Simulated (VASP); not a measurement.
Ca2Hg, 12 atoms in the cell. The structure is orthorhombic, space group Pnma (No. 62). Conventional cell: a = 7.741 Å, b = 5.007 Å, c = 9.743 Å, α = 90.00°, β = 90.00°, γ = 90.00°. Ca (site symmetry m) has 5 Hg at 3.32 to 3.67 Å and 5 Ca at 3.69 to 3.78 Å as nearest neighbours. Around Ca (site symmetry m) lie 4 Hg at 3.14 to 3.20 Å. Around Hg (site symmetry m) lie 7 Ca at 3.14 to 3.33 Å. The cell comes from a database or a generator and needn't be the stable form of this composition.

```yaml
Program: VASP 6.6.1
Task: single point
Functional: PBE
Potentials_or_basis: VASP PAW PBE potentials, release 64 (Ca_sv, Hg)
Cutoff: 520 eV
k_mesh: 2 × 4 × 2
Occupations: gaussian, width 0.1 eV
Spin: no spin polarisation
Dipole_correction: no
Further_INCAR_settings: ALGO = Fast; EDIFF = 1e-07; NBANDS = 76
```

Potentials or basis: VASP PAW PBE potentials, release 64 (Ca_sv, Hg).

Run with:

```sh
$ cat potpaw_PBE.64/Ca_sv/POTCAR potpaw_PBE.64/Hg/POTCAR > POTCAR
$ mpirun -np 1 vasp_std > vasp.out
```

Hardware: 1 thread of Intel(R) Xeon(R) Platinum 8488C (Sapphire Rapids), on a shared host.

Question: How long does it take, and how much memory?

Answer: Run time: 11 min on 1 thread of Intel(R) Xeon(R) Platinum 8488C (Sapphire Rapids), on a shared host, peak memory 0.57 GiB. Counts: scf iterations 31, k points 12.
